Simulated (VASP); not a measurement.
Here is a VASP 6.6.1 calculation.

INCAR

```
PREC = Accurate ; ENCUT = 520
EDIFF = 1E-7 ; ISMEAR = 0
SIGMA = 0.027000000000000003 ; LREAL = F
LASPH = T ; NELM = 60
ALGO = Normal ; ISIF = 2
LWAVE = F ; LCHARG = T
GGA = PE ; LELF = T
LVHAR = T ; NBANDS = 15
```

File KPOINTS:

```
regular mesh
0
Gamma
  8 8 8
```

File POSCAR:

```
YSb
1.0
    0.0000000000      3.0950000000      3.0950000000
    3.0950000000      0.0000000000      3.0950000000
    3.0950000000      3.0950000000      0.0000000000
Sb Y
1 1
Direct
    0.0000000000      0.0000000000      0.0000000000
    0.5000000000      0.5000000000      0.5000000000
```

Potentials or basis: VASP PAW PBE potentials, release 64 (Sb, Y_sv).

Command:

```console
$ cat potpaw_PBE.64/Sb/POTCAR potpaw_PBE.64/Y_sv/POTCAR > POTCAR
$ mpirun -np 1 vasp_std > vasp.out
```

(1) Predict the band gap on the k mesh.

(2) Predict the pressure.

Results:

(1) none (metal or under the smearing width).

(2) 0.5 GPa.

The PBE single point behind this (2 atoms in its input) took 19 s of wall time on one MPI rank of Intel Xeon 6975P-C (Granite Rapids). The host was shared with other jobs, which can slow a run.
